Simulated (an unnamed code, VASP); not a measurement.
## Cs2AgBiBr6: VASP beside the unnamed code

Aim: how closely do two programs agree when they are given the same cell, functional and k mesh? The cell is taken from a series of runs on this material, whose earlier steps may have relaxed, scaled, displaced or heated it; both programs get it as it stands.

Calculated with the unnamed code; plane waves, with VASP 6.6.1 beside it; HSE06.

### 1. The starting structure

The structure is cubic, space group Fm-3m (No. 225). The conventional cell has a = 11.833 Å, b = 11.833 Å, c = 11.833 Å, α = 90.00°, β = 90.00°, γ = 90.00°. Nearest to Cs lie 12 Br at 4.18 Å. Nearest to Ag lie 6 Br at 2.99 Å. Nearest to Bi lie 6 Br at 2.93 Å. Br has 1 Bi at 2.93 Å and 1 Ag at 2.99 Å and 4 Cs at 4.18 Å nearest. Farther neighbours and most contacts between anions are not listed.

### 2. The unnamed code: single point, HSE06

The unnamed code runs on its PAW soft_1 files.

With cell and atoms fixed, the geometry can't cause a difference; cores, projectors, grids and the points listed under the comparison can.

Input file input.yaml:

```yaml
crystal:
  lattice:
    - [0.0, 5.91647244, 5.91647244]
    - [5.91647244, 0.0, 5.91647244]
    - [5.91647244, 5.91647244, 0.0]
  atoms:
    - { symbol: Cs, position: [0.75, 0.75, 0.75] }
    - { symbol: Cs, position: [0.25, 0.25, 0.25] }
    - { symbol: Ag, position: [0.5, 0.5, 0.5] }
    - { symbol: Bi, position: [0.0, 0.0, 0.0] }
    - { symbol: Br, position: [0.7523611006, 0.2476388994, 0.2476388994] }
    - { symbol: Br, position: [0.2476388994, 0.2476388994, 0.7523611006] }
    - { symbol: Br, position: [0.2476388994, 0.7523611006, 0.7523611006] }
    - { symbol: Br, position: [0.2476388994, 0.7523611006, 0.2476388994] }
    - { symbol: Br, position: [0.7523611006, 0.2476388994, 0.7523611006] }
    - { symbol: Br, position: [0.7523611006, 0.7523611006, 0.2476388994] }
kpoints:
  mp_grid: { grid: [2, 2, 2] }
  band_path:
    path:
      - [0.0, 0.0, 0.0]
      - [0.5, 0.0, 0.5]
      - [0.625, 0.25, 0.625]
      - [0.375, 0.375, 0.75]
      - [0.5, 0.5, 0.5]
      - [0.5, 0.25, 0.75]
      - [0.5, 0.4, 0.6]
    npoints: 1
hamiltonian:
  xc: hse06
  pseudopotentials: { kind: paw, paw: { folder: soft_1 } }
scf:
  occupations: { method: fixed }
  n_extra_bands: 7
output:
  eigenvalues: true
```

Run with:

```bash
$ dft run input.yaml --threads 3 --pin off --max-ram 92160MiB --backend cuda --events-out ev --progress --plain --runs-dir out --devices 1 --max-vram 13GiB
```

Numbers of over 12 decimals in the logs are rounded to 6 here.

What it wrote:

```text
scf.n_extra_bands = 7 over 47 filled bands (N_el = 94.0): the run solves 54 bands
GPUs: using 1 of 1 available (devices: 1).
Engine: dft, x86_64-unknown-linux-gnu
Pseudopotentials: kind: paw
Pseudopotential: Cs, paw, valence charge 9, recommended cutoff 420 eV (normal), soft_1/Cs.paw
Pseudopotential: Ag, paw, valence charge 19, recommended cutoff 420 eV (normal), soft_1/Ag.paw
Pseudopotential: Bi, paw, valence charge 15, recommended cutoff 420 eV (normal), soft_1/Bi.paw
Pseudopotential: Br, paw, valence charge 7, recommended cutoff 420 eV (normal), soft_1/Br.paw
Functional definition: HSE06
  parameter a = 0.25
  parameter omega = 0.11/bohr
  exchange = pbe_x - a*pbe_x_sr(omega) + a*exact_x_sr(omega)
  correlation = pbe_c
davidson cushion auto → on  (no smearing: the cushion is to keep the highest requested band from converging to the state above it; pin scf.eigensolver.cushion to override)
device memory: the entry about to start is reckoned to put 4.5 GiB on a device that reports 40.4 GiB free (of which the cap on the GPU budget leaves the run 13.0 GiB)
GPU FFT provider: cuFFT
GPU libraries: cuBLAS 13.8.2, cuFFT 12.4.0, cuSOLVER 12.3.4
Crystal: 10 atoms, lattice volume = 414.208 Å³
Basis set: ecut = 420 eV, 7991 PW (Γ)
Bands: 54, of which v1, the nominal top of the filled ones, is band 47 counted from 1 (46 counted from 0)
Symmetry: 48 space group operations
Space group: Fm-3m (ITA 225), of the structure as read, at distance tolerance 7.5e-5 Å
k-points: 3 of 8
Non-local potential: Cs, projectors of the file, l = 0: 3, l = 1: 2, l = 2: 2, l = 3: 2
Non-local potential: Ag, projectors of the file, l = 0: 3, l = 1: 2, l = 2: 2, l = 3: 1
Non-local potential: Bi, projectors of the file, l = 0: 2, l = 1: 2, l = 2: 2, l = 3: 1
Non-local potential: Br, projectors of the file, l = 0: 2, l = 1: 2, l = 2: 2
PAW form: soft (Blöchl's): semilocal exchange-correlation on the pseudo side does not see the compensation charge
PAW frozen core: Cs, regenerated for the run's functional, and the local potential with it (the file was generated under x = pbe(κ = 0.804, μ = 0.219515), c = pbe(β = 0.066725))
PAW frozen core: Ag, regenerated for the run's functional, and the local potential with it (the file was generated under x = pbe(κ = 0.804, μ = 0.219515), c = pbe(β = 0.066725))
PAW frozen core: Bi, regenerated for the run's functional, and the local potential with it (the file was generated under x = pbe(κ = 0.804, μ = 0.219515), c = pbe(β = 0.066725))
PAW frozen core: Br, regenerated for the run's functional, and the local potential with it (the file was generated under x = pbe(κ = 0.804, μ = 0.219515), c = pbe(β = 0.066725))
PAW one-centre angular grid: Cs, 194 points (default); XC on 96 Gauss nodes
PAW one-centre angular grid: Ag, 590 points (default); XC on 96 Gauss nodes
PAW one-centre angular grid: Bi, 590 points (default); XC on 64 Gauss nodes
PAW one-centre angular grid: Br, 110 points (default); XC on 64 Gauss nodes
Initial density: superposition of atomic densities (chi_scale 0.1, normalization cell, long waves kept (reshape's long-wave potential 0.01 eV rms))
Initial wavefunctions: pseudopotential atomic-orbital guess
GPU buffer pool allocated for 216000 grid points (all kernels)
GPU transforms: local potential and band sums: pruned to the plane-wave sphere, on 54×60×60
Functional: x = pbe(κ = 0.804, μ = 0.219515), c = pbe(β = 0.066725), warm-up for x = pbe(κ = 0.804, μ = 0.219515) + 0.25 (exact − pbe) at short range (hse, ω = 0.207870 Å⁻¹), c = pbe(β = 0.066725); HSE06 as pw.x's `hse` composes it (authors' and Libxc's form: `xc: wpbeh`)
SCF iter   1: F=—  HF=-48044.261938 eV  |F-HF|=—  |Δ(HF+E_count)|=         —  Δρ=2.72e-2  dr2=6.06e0  ethr=1.00e-1  ⟨swp⟩=5.7  Hψ=442  notcnv=0
preconditioner: auto → none  [insulator: Δε(μ)=1.533 eV  Ē_g=9.526 eV  n_scr=64 (ndim 8)  ℏωp=15.5 eV  f_vac=0.025]
SCF iter   2: F=—  HF=-48042.528708 eV  |F-HF|=—  |Δ(HF+E_count)|=    1.73e0  Δρ=1.65e-2  dr2=2.59e0  ethr=6.45e-3  ⟨swp⟩=5.7  Hψ=481  notcnv=0  defer=3
SCF iter   3: F=—  HF=-48042.057136 eV  |F-HF|=—  |Δ(HF+E_count)|=   4.72e-1  Δρ=6.64e-3  dr2=4.62e-1  ethr=2.75e-3  ⟨swp⟩=5.0  Hψ=447  notcnv=0  defer=1
SCF iter   4: F=—  HF=-48041.966364 eV  |F-HF|=—  |Δ(HF+E_count)|=   9.08e-2  Δρ=3.16e-3  dr2=4.77e-2  ethr=4.92e-4  ⟨swp⟩=6.7  Hψ=401  notcnv=0
iter 5 solved again at ethr=4.36e-6 eV; its pass at ethr=5.07e-5 eV (dr2=4.10e-3 eV) is discarded
SCF iter   5: F=—  HF=-48041.964646 eV  |F-HF|=—  |Δ(HF+E_count)|=   1.72e-3  Δρ=1.09e-3  dr2=3.94e-3  ethr=4.36e-6  ⟨swp⟩=7.0  Hψ=851  notcnv=0  defer=2
SCF iter   6: F=-48041.966229 eV  HF=-48041.966067 eV  |F-HF|=1.62e-4  |Δ(HF+E_count)|=   1.42e-3  Δρ=2.40e-4  dr2=2.01e-4  ethr=4.20e-6  ⟨swp⟩=4.7  Hψ=442  notcnv=0  defer=1
SCF 1 stopped early in 6 iterations: F = -48041.966229 eV  dr2 = 2.01e-4
  greatest PAW one-centre occupation: 1.001 electrons in one spin orbital (limit 2), on the Ag atom at site 2 (counted from 0), in its partial waves of l = 0
device memory: the entry about to start is reckoned to put 5.3 GiB (of the 5.4 GiB reckoned in all, the device holds 0.1 GiB already) on a device that reports 40.1 GiB free (of which the cap on the GPU budget leaves the run 12.9 GiB)
GPU FFT provider: cuFFT
GPU libraries: cuBLAS 13.8.2, cuFFT 12.4.0, cuSOLVER 12.3.4
Initial density: handed on by an earlier stage of this run
Initial wavefunctions: those handed on with the density
GPU buffer pool allocated for 216000 grid points (all kernels)
GPU transforms: local potential and band sums: pruned to the plane-wave sphere, on 54×60×60
Functional: x = pbe(κ = 0.804, μ = 0.219515) + 0.25 (exact − pbe) at short range (hse, ω = 0.207870 Å⁻¹), c = pbe(β = 0.066725); HSE06 as pw.x's `hse` composes it (authors' and Libxc's form: `xc: wpbeh`)
Exchange kernel: α = 0.2500, screened, ω = 0.2079 Å⁻¹, Wigner–Seitz truncation, v(0) = 1032.5195 eV·Å³, q-mesh 2×2×2, nearest image of the exchange supercell L = 16.73 Å, pair-density grid 32×32×32, without the augmentation charges, whose exchange is taken in its separable form by FFT convolution over the k-point mesh (sized by the pseudopotential files, 48×48×48 at the most), smooth part of the exact exchange by density-matrix convolution in up to 3.42 GiB of GPU memory as planned if the GPU has room (build and FFT work areas not counted)
Frozen-core exchange: fock
SCF iter   1: F=—  HF=-48070.325442 eV  |F-HF|=—  |Δ(HF+E_count)|=         —  Δρ=4.46e-3  dr2=1.19e-1  ethr=2.14e-6  ⟨swp⟩=9.3  Hψ=854  notcnv=0
preconditioner: auto → none  [insulator: Δε(μ)=2.433 eV  Ē_g=10.657 eV  n_scr=64 (ndim 8)  ℏωp=15.5 eV  f_vac=0.069]
SCF iter   2: F=—  HF=-48070.292825 eV  |F-HF|=—  |Δ(HF+E_count)|=   3.26e-2  Δρ=1.30e-3  dr2=1.00e-2  ethr=2.14e-6  ⟨swp⟩=5.0  Hψ=606  notcnv=0
SCF iter   3: F=—  HF=-48070.313684 eV  |F-HF|=—  |Δ(HF+E_count)|=   2.09e-2  Δρ=9.10e-4  dr2=3.30e-3  ethr=2.14e-6  ⟨swp⟩=4.3  Hψ=544  notcnv=0
SCF iter   4: F=—  HF=-48070.312605 eV  |F-HF|=—  |Δ(HF+E_count)|=   1.08e-3  Δρ=1.06e-4  dr2=1.32e-4  ethr=2.14e-6  ⟨swp⟩=3.0  Hψ=420  notcnv=0
SCF iter   5: F=—  HF=-48070.313017 eV  |F-HF|=—  |Δ(HF+E_count)|=   4.12e-4  Δρ=7.60e-5  dr2=7.63e-5  ethr=7.94e-8  ⟨swp⟩=5.3  Hψ=503  notcnv=0
SCF iter   6: F=-48070.312994 eV  HF=-48070.312998 eV  |F-HF|=3.17e-6  |Δ(HF+E_count)|=   1.95e-5  Δρ=2.98e-5  dr2=6.60e-6  ethr=7.78e-8  ⟨swp⟩=3.7  Hψ=433  notcnv=0
SCF 2 stopped early in 6 iterations: F = -48070.312994 eV  dr2 = 6.60e-6
  greatest PAW one-centre occupation: 1.004 electrons in one spin orbital (limit 2), on the Ag atom at site 2 (counted from 0), in its partial waves of l = 0
hybrid outer 1: dexx = +2.651e-2 eV, tail = 8.27e-5 eV
GPU FFT provider: cuFFT
GPU libraries: cuBLAS 13.8.2, cuFFT 12.4.0, cuSOLVER 12.3.4
GPU buffer pool allocated for 216000 grid points (all kernels)
GPU transforms: local potential and band sums: pruned to the plane-wave sphere, on 54×60×60
Exchange kernel: α = 0.2500, screened, ω = 0.2079 Å⁻¹, Wigner–Seitz truncation, v(0) = 1032.5195 eV·Å³, q-mesh 2×2×2, nearest image of the exchange supercell L = 16.73 Å, pair-density grid 32×32×32, without the augmentation charges, whose exchange is taken in its separable form by FFT convolution over the k-point mesh (sized by the pseudopotential files, 48×48×48 at the most), smooth part of the exact exchange by density-matrix convolution in up to 3.42 GiB of GPU memory as planned if the GPU has room (build and FFT work areas not counted)
Frozen-core exchange: fock
SCF iter   1: F=—  HF=-48070.313654 eV  |F-HF|=—  |Δ(HF+E_count)|=         —  Δρ=3.43e-5  dr2=3.45e-6  ethr=4.40e-7  ⟨swp⟩=3.3  Hψ=411  notcnv=0
preconditioner: auto → none  [insulator: Δε(μ)=2.392 eV  Ē_g=10.607 eV  n_scr=64 (ndim 8)  ℏωp=15.5 eV  f_vac=0.082]
SCF iter   2: F=—  HF=-48070.313654 eV  |F-HF|=—  |Δ(HF+E_count)|=   7.37e-8  Δρ=1.58e-5  dr2=5.23e-7  ethr=2.63e-9  ⟨swp⟩=5.3  Hψ=520  notcnv=0
SCF iter   3: F=-48070.313655 eV  HF=-48070.313655 eV  |F-HF|=7.12e-8  |Δ(HF+E_count)|=   5.72e-7  Δρ=5.18e-6  dr2=8.57e-8  ethr=4.51e-10  ⟨swp⟩=6.0  Hψ=464  notcnv=0
SCF 3 converged in 3 iterations: F = -48070.313655 eV  dr2 = 8.57e-8
hybrid outer 2: dexx = +1.266e-6 eV, tail = 2.35e-7 eV, Δε = 5.56e-3 eV (about 3.11e-4 eV left of the loop's levels)
the search or the solves at the SCF's close seem to have found levels that the self-consistency loop had missed (the run counts 1). By its estimate they hold under 1e-12 electrons; where the run keeps them, the occupations were computed again with them
device memory: the entry about to start is reckoned to put 1.7 GiB on a device that reports 31.8 GiB free (of which the cap on the GPU budget leaves the run 13.0 GiB)
NSCF: frozen V_eff on 7 k-points
hybrid SCF converged: 2 outer / 9 inner (+6 warm-up), last move |dexx| = 1.27e-6 eV, tail = 2.35e-7 eV
Stability not checked: this state was not tested for a lower state beside it, because the functional holds exact exchange (a hybrid, or Hartree-Fock), whose exchange loop this test does not read (fock_operator; see scf.lower_state_search)
Free energy (F): -48070.313655 eV
Frozen-core exchange: fock
Harris-Foulkes:  -48070.313655 eV  (|F-HF|=7.12e-8)
Internal energy: -48070.313655 eV  (E = F + TS)
E sigma→0 (E₀):  -48070.313655 eV
Fermi energy:    1.851605 eV
--- Per-component energies (eV) ---
  E_band       = -1070.727013
  E_kinetic    = 1788.721492
  E_local      = -8288.222954  (includes V_loc(G=0)·N_el)
  E_nonlocal   = 795.221347
  E_hartree    = 3443.071521
  E_xc         = -1471.539329
  E_vxc        = -1005.107901  (∫ρ·V_xc dr)
  E_exx        = -226.100990  (= α·E_x^exact, valence–valence)
  E_paw        = -38799.751058  (= ΣΔE_a)
  E_vpaw       = -795.265959  (= ΣTr[D̂ρ^β])
  E_aug_tail   = 0.000564  (compensation charges beyond the density's cutoff)
  E_ewald      = -5308.791772
  E_core_change = -2.922477  (= ΣΔE_core)
  E_smearing   = -0.000000  (= −TS)
  E_closure    = -0.000000  (closes the sum)
  Σ components = -48070.313655   (vs F -48070.313655, Δ=0.00e0)
--- Band table (eV) ---
  k-point 0: bands = [... 43 lower, 1.0162, 1.0162, 1.1791, 1.1791, 5.2617, 5.2617, 5.2617, 6.6042, ... 3 higher]
  k-point 1: bands = [... 43 lower, 0.7918, 0.8553, 0.8553, 0.9525, 4.2433, 6.2603, 6.2603, 7.9987, ... 3 higher]
  k-point 2: bands = [... 43 lower, 0.6161, 1.0062, 1.1747, 1.8516, 5.6253, 5.6253, 5.9046, 7.0442, ... 3 higher]
```

It took 23 s on 1 × NVIDIA H100 80GB HBM3 (shared by up to 6 runs) with 3 threads of AMD EPYC 7R13 (Zen 3), shared host; peak memory 1.4 GiB.

The column dr2 measures how far the density is from self-consistency, as an energy; F and HF (Harris–Foulkes) agree once it is small.

(Part 1 of 2 ends here.)

[Lines on the potential files, build, host, timing and source positions are cut from VASP's logs without a mark.]

[Logs are printed without paths, hosts, clocks, repeated set-up lines and the standing remarks that a program may print on its own settings, such as how far it seeks lower states.]

[Hosts, paths, dates, database ids (printed as entryN), source tags and the programs' standing remarks are cut or masked in the printed files.]

[VASP runs that did not converge can be left out without a line of their own.]
